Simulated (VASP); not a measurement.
# KLuS2 (R-3m) in VASP: further runs

The runs below take KLuS2 through single point, with LDA.

Program: VASP 6.6.1. These are calculated values, not measurements. Logs are shortened: lines on timing, memory, paths and dates and some standing lists are left out, and cuts for length are marked.

## 1. The cell of the first run

It takes space group R-3m (No. 166, trigonal). Conventional cell: a = 3.868 Å, b = 3.868 Å, c = 21.425 Å, α = 90.00°, β = 90.00°, γ = 120.00°. Within 4.1 Å of K (site symmetry -3m) lie 6 S at 3.09 Å and 6 K at 3.87 Å. Lu (site symmetry -3m) has 6 S at 2.66 Å within 3.5 Å. Within 3.5 Å of S (site symmetry 3m) lie 3 Lu at 2.66 Å and 3 K at 3.09 Å.

## 2. Single point, LDA (volume scaled by 0.94)

File INCAR:

```
ALGO = Normal
EDIFF = 1E-6
ENCUT = 520
GGA = CA
ISIF = 2
ISMEAR = -1
LASPH = True
LCHARG = True
LELF = True
LREAL = False
LVHAR = True
LWAVE = False
NBANDS = 31
NELM = 60
PREC = Accurate
SIGMA = 0.01
```

File KPOINTS:

```
k-points
0
Gamma
  7 7 7
```

File POSCAR:

```
KLuS2
1.0
    1.9341939764      1.1167074130      7.1415059960
   -1.9341939764      1.1167074130      7.1415059960
    0.0000000000     -2.2334148258      7.1415059960
K Lu S
1 1 2
Direct
    0.0000000000      0.0000000000      0.0000000000
    0.5000000000      0.5000000000      0.5000000000
    0.2336900000      0.2336900000      0.2336900000
    0.7663100000      0.7663100000      0.7663100000
```

Potentials or basis: VASP PAW PBE potentials, release 64 (K_sv, Lu, S).

Run with:

```bash
> cat potpaw_PBE.64/K_sv/POTCAR potpaw_PBE.64/Lu/POTCAR potpaw_PBE.64/S/POTCAR > POTCAR
> mpirun -np 1 vasp_std > vasp.out
```

OUTCAR:

```text
EDIFF = 1E-6
   ENCUT = 520
   GGA = CA
   ISIF = 2
   ISMEAR = -1
   LASPH = True
   LREAL = False
   NELM = 60
   PREC = Accurate

 ion  position               nearest neighbor table
   1  0.000  0.000  0.000-   4 3.09   3 3.09   4 3.09   4 3.09   3 3.09   3 3.09
   2  0.500  0.500  0.500-   3 2.66   4 2.66   3 2.66   3 2.66   4 2.66   4 2.66
   3  0.234  0.234  0.234-   2 2.66   2 2.66   2 2.66   1 3.09   1 3.09   1 3.09
   4  0.766  0.766  0.766-   2 2.66   2 2.66   2 2.66   1 3.09   1 3.09   1 3.09

  LATTYP: Found a trigonal (rhomboedric) cell.
 ALAT       =     7.4825964528
 COS(alpha) =     0.8663634051

  Lattice vectors:

 A1 = (   1.9341939764,   1.1167074130,   7.1415059960)
 A2 = (  -1.9341939764,   1.1167074130,   7.1415059960)
 A3 = (   0.0000000000,  -2.2334148258,   7.1415059960)

Analysis of symmetry for initial positions (statically):
=====================================================================
 Subroutine PRICEL returns:
 Original cell was already a primitive cell.

 Routine SETGRP: Setting up the symmetry group for a
 trigonal (rhombohedral) supercell.

 Subroutine GETGRP returns: Found 12 space group operations
 (whereof 12 operations were pure point group operations)
 out of a pool of 12 trial point group operations.

The static configuration has the point symmetry D_3d.

Analysis of symmetry for dynamics (positions and initial velocities):
=====================================================================
 Subroutine PRICEL returns:
 Original cell was already a primitive cell.

 Routine SETGRP: Setting up the symmetry group for a
 trigonal (rhombohedral) supercell.

 Subroutine GETGRP returns: Found 12 space group operations
 (whereof 12 operations were pure point group operations)
 out of a pool of 12 trial point group operations.

The dynamic configuration has the point symmetry D_3d.

 Subroutine INISYM returns: Found 12 space group operations
 (whereof 12 operations are pure point group operations),
 and found     1 'primitive' translations

----------------------------------------------------------------------------------------

                                     Primitive cell

  volume of cell :      92.5509

  direct lattice vectors                    reciprocal lattice vectors
     1.934193976  1.116707413  7.141505996     0.258505613  0.149248285  0.046675496
[... 83 lines left out ...]
   ICHARG =      2    charge: 1-file 2-atom 10-const
   ISPIN  =      1    spin polarized calculation?
   LNONCOLLINEAR =      F non collinear calculations
   LSORBIT =      F    spin-orbit coupling
   LASPH  =      T    aspherical Exc in radial PAW
   ENCUT  =  520.0 eV  38.22 Ry    6.18 a.u.  13.91 13.91 13.91*2*pi/ulx,y,z
   NELM   =     60;   NELMIN=  2; NELMDL= -5     # of ELM steps
   EDIFF  = 0.1E-05   stopping-criterion for ELM
   LREAL  =      F    real-space projection
   EDIFFG = 0.1E-04   stopping-criterion for IOM
   NSW    =      0    number of steps for IOM
   IBRION =     -1    ionic relax: 0-MD 1-quasi-New 2-CG
   NFREE  =      0    steps in history (QN), initial steepest desc. (CG)
   ISIF   =      2    stress and relaxation
   ISYM   =      2    0-nonsym 1-usesym 2-fastsym
   POTIM  = 0.5000    time-step for ionic-motion
   TEBEG  =    0.0;   TEEND  =   0.0 temperature during run
   PSTRESS=    0.0 pullay stress
   NELECT =      46.0000    total number of electrons
   NUPDOWN=      -1.0000    fix difference up-down
   EMIN   =  10.00;   EMAX   =-10.00  energy-range for DOS
   EFERMI =   0.00;   METHOD = LEGACY
   ISMEAR =    -1;   SIGMA  =   0.01  broadening in eV -4-tet -1-fermi 0-gaus
   EFERMI_NEDOS =   21; number of points for ismear=-14 and -15
   IALGO  =     38    algorithm
   IMIX   =      4    mixing-type and parameters
     AMIX     =   0.40;   BMIX     =  1.00
     AMIX_MAG =   1.60;   BMIX_MAG =  1.00
  volume/ion in A,a.u.               =      23.14       156.14
  Fermi-wavevector in a.u.,A,eV,Ry     =   1.296783  2.450564 22.880182  1.681646
  Thomas-Fermi vector in A             =   2.428217
   LORBIT       =      0    0 simple, 1 ext, 2 COOP (PROOUT), +10 PAW based schemes
   GGA     = CA    functional components
   LHFCALC =     F    Hartree Fock is set to
   AEXX    =    0.0000 exact exchange contribution
   IVDW    =     0    specifies the selected vdW correction
   LEPSILON=     F    determine dielectric tensor
   LRPA    =     F    only Hartree local field effects (RPA)
 non-spin polarized calculation
  energy-cutoff  :      520.00
  volume of cell :       92.55
 maximum number of plane-waves:      2512
   NGX = 27   NGY = 27   NGZ = 27

 number of electron      46.0000009 magnetization

 Free energy of the ion-electron system (eV)
  ---------------------------------------------------
  ext. energy  EPLUGINS =         0.00000000
  ---------------------------------------------------
  free energy    TOTEN  =       -23.49683235 eV

  energy without entropy =      -23.49683235  energy(sigma->0) =      -23.49683235

 E-fermi :   2.2269     XC(G=0): -10.0328

 val. band max:        1.9659466733   @ k =   0.0000   0.0000   0.0000
 cond. band min:       3.9256658961   @ k =  -0.4286  -0.4286   0.1429
 fundamental gap:      1.9597192229
 Fermi energy:         2.2269340505

 k-point     1 :       0.0000    0.0000    0.0000
  band No.  band energies     occupation
      1     -52.6465      2.00000
      2     -26.7309      2.00000
      3     -23.6112      2.00000
      4     -23.4882      2.00000
      5     -23.4882      2.00000
      6     -10.8205      2.00000
[... 805 lines left out ...]
     30       8.6084      0.00000
     31       9.1483      0.00000

 [... further k-points ...]
[... 5 lines left out ...]
  --------------------------------------------------------------------------------------
  -------------------------------------------------------------------------------------
  Total        0.0703336      0.0703336      0.0199631      0.0000000      0.0000000     -0.0000000
  in kB        1.2175669      1.2175669      0.3455870      0.0000000      0.0000000     -0.0000000
  external PRESSURE =       0.9269070 kB  Pullay stress =       0.0000000 kB

 VOLUME and BASIS-vectors are now :
 -----------------------------------------------------------------------------
  energy-cutoff  :      520.00
  volume of cell :       92.55
      direct lattice vectors                 reciprocal lattice vectors
     1.934193976  1.116707413  7.141505996     0.258505613  0.149248285  0.046675496
    -1.934193976  1.116707413  7.141505996    -0.258505613  0.149248285  0.046675496
     0.000000000 -2.233414826  7.141505996     0.000000000 -0.298496571  0.046675496

 POSITION                                       TOTAL-FORCE (eV/Angst)
 -----------------------------------------------------------------------------------
      0.00000      0.00000      0.00000         0.000000     -0.000000     -0.000000
      0.00000      0.00000     10.71226        -0.000000      0.000000     -0.000000
      0.00000      0.00000      5.00670         0.000000      0.000000      0.088278
      0.00000      0.00000     16.41782         0.000000     -0.000000     -0.088278
 -----------------------------------------------------------------------------------
    total drift:                               -0.000000     -0.000000      0.000000

  FREE ENERGIE OF THE ION-ELECTRON SYSTEM (eV)
  ---------------------------------------------------
  free  energy   TOTEN  =       -23.4968323548 eV

  energy  without entropy=      -23.4968323548  energy(sigma->0) =      -23.49683235
```

stdout:

```text
POSCAR found type information on POSCAR K LuS
 POSCAR found :  3 types and       4 ions
 scaLAPACK will be used
 -----------------------------------------------------------------------------
|                                                                             |
|                                                                             |
|     You enforced a specific xc type in the INCAR file but a different       |
|     I HOPE YOU KNOW WHAT YOU ARE DOING!                                     |
|                                                                             |
 -----------------------------------------------------------------------------

 LDA part: xc-table for (Slater(with rela. corr.)+CA(PZ))
 , standard interpolation
 POSCAR, INCAR and KPOINTS ok, starting setup
 FFT: planning ... GRIDC
 FFT: planning ... GRID_SOFT
 FFT: planning ... GRID
 WAVECAR not read
 entering main loop
```

Run time: 6.8 min. Hardware: 1 thread of Intel Xeon Platinum 8488C (Sapphire Rapids), shared host; peak memory 0.41 GiB.

What came out:

| Quantity | Value |
| --- | --- |
| Free energy | -23.4968 eV |
| Pressure | 0.1 GPa |
| Largest force | 0.088 eV/Å |
| Band gap on the k mesh | 1.96 eV, indirect (least direct gap 2.83 eV) |

Forces in eV/Å, atoms in the order of the input:
```
K    0.000  0.000  0.000
Lu   0.000  0.000  0.000
S    0.000  0.000  0.088
S    0.000  0.000 -0.088
```

Caveat: the PAW data sets were made with another functional, which shifts forces and pressure a little; spin-orbit coupling is left out, which moves the levels of the heavy elements. A k mesh can miss the band edges.

[end of part 1 of 2]
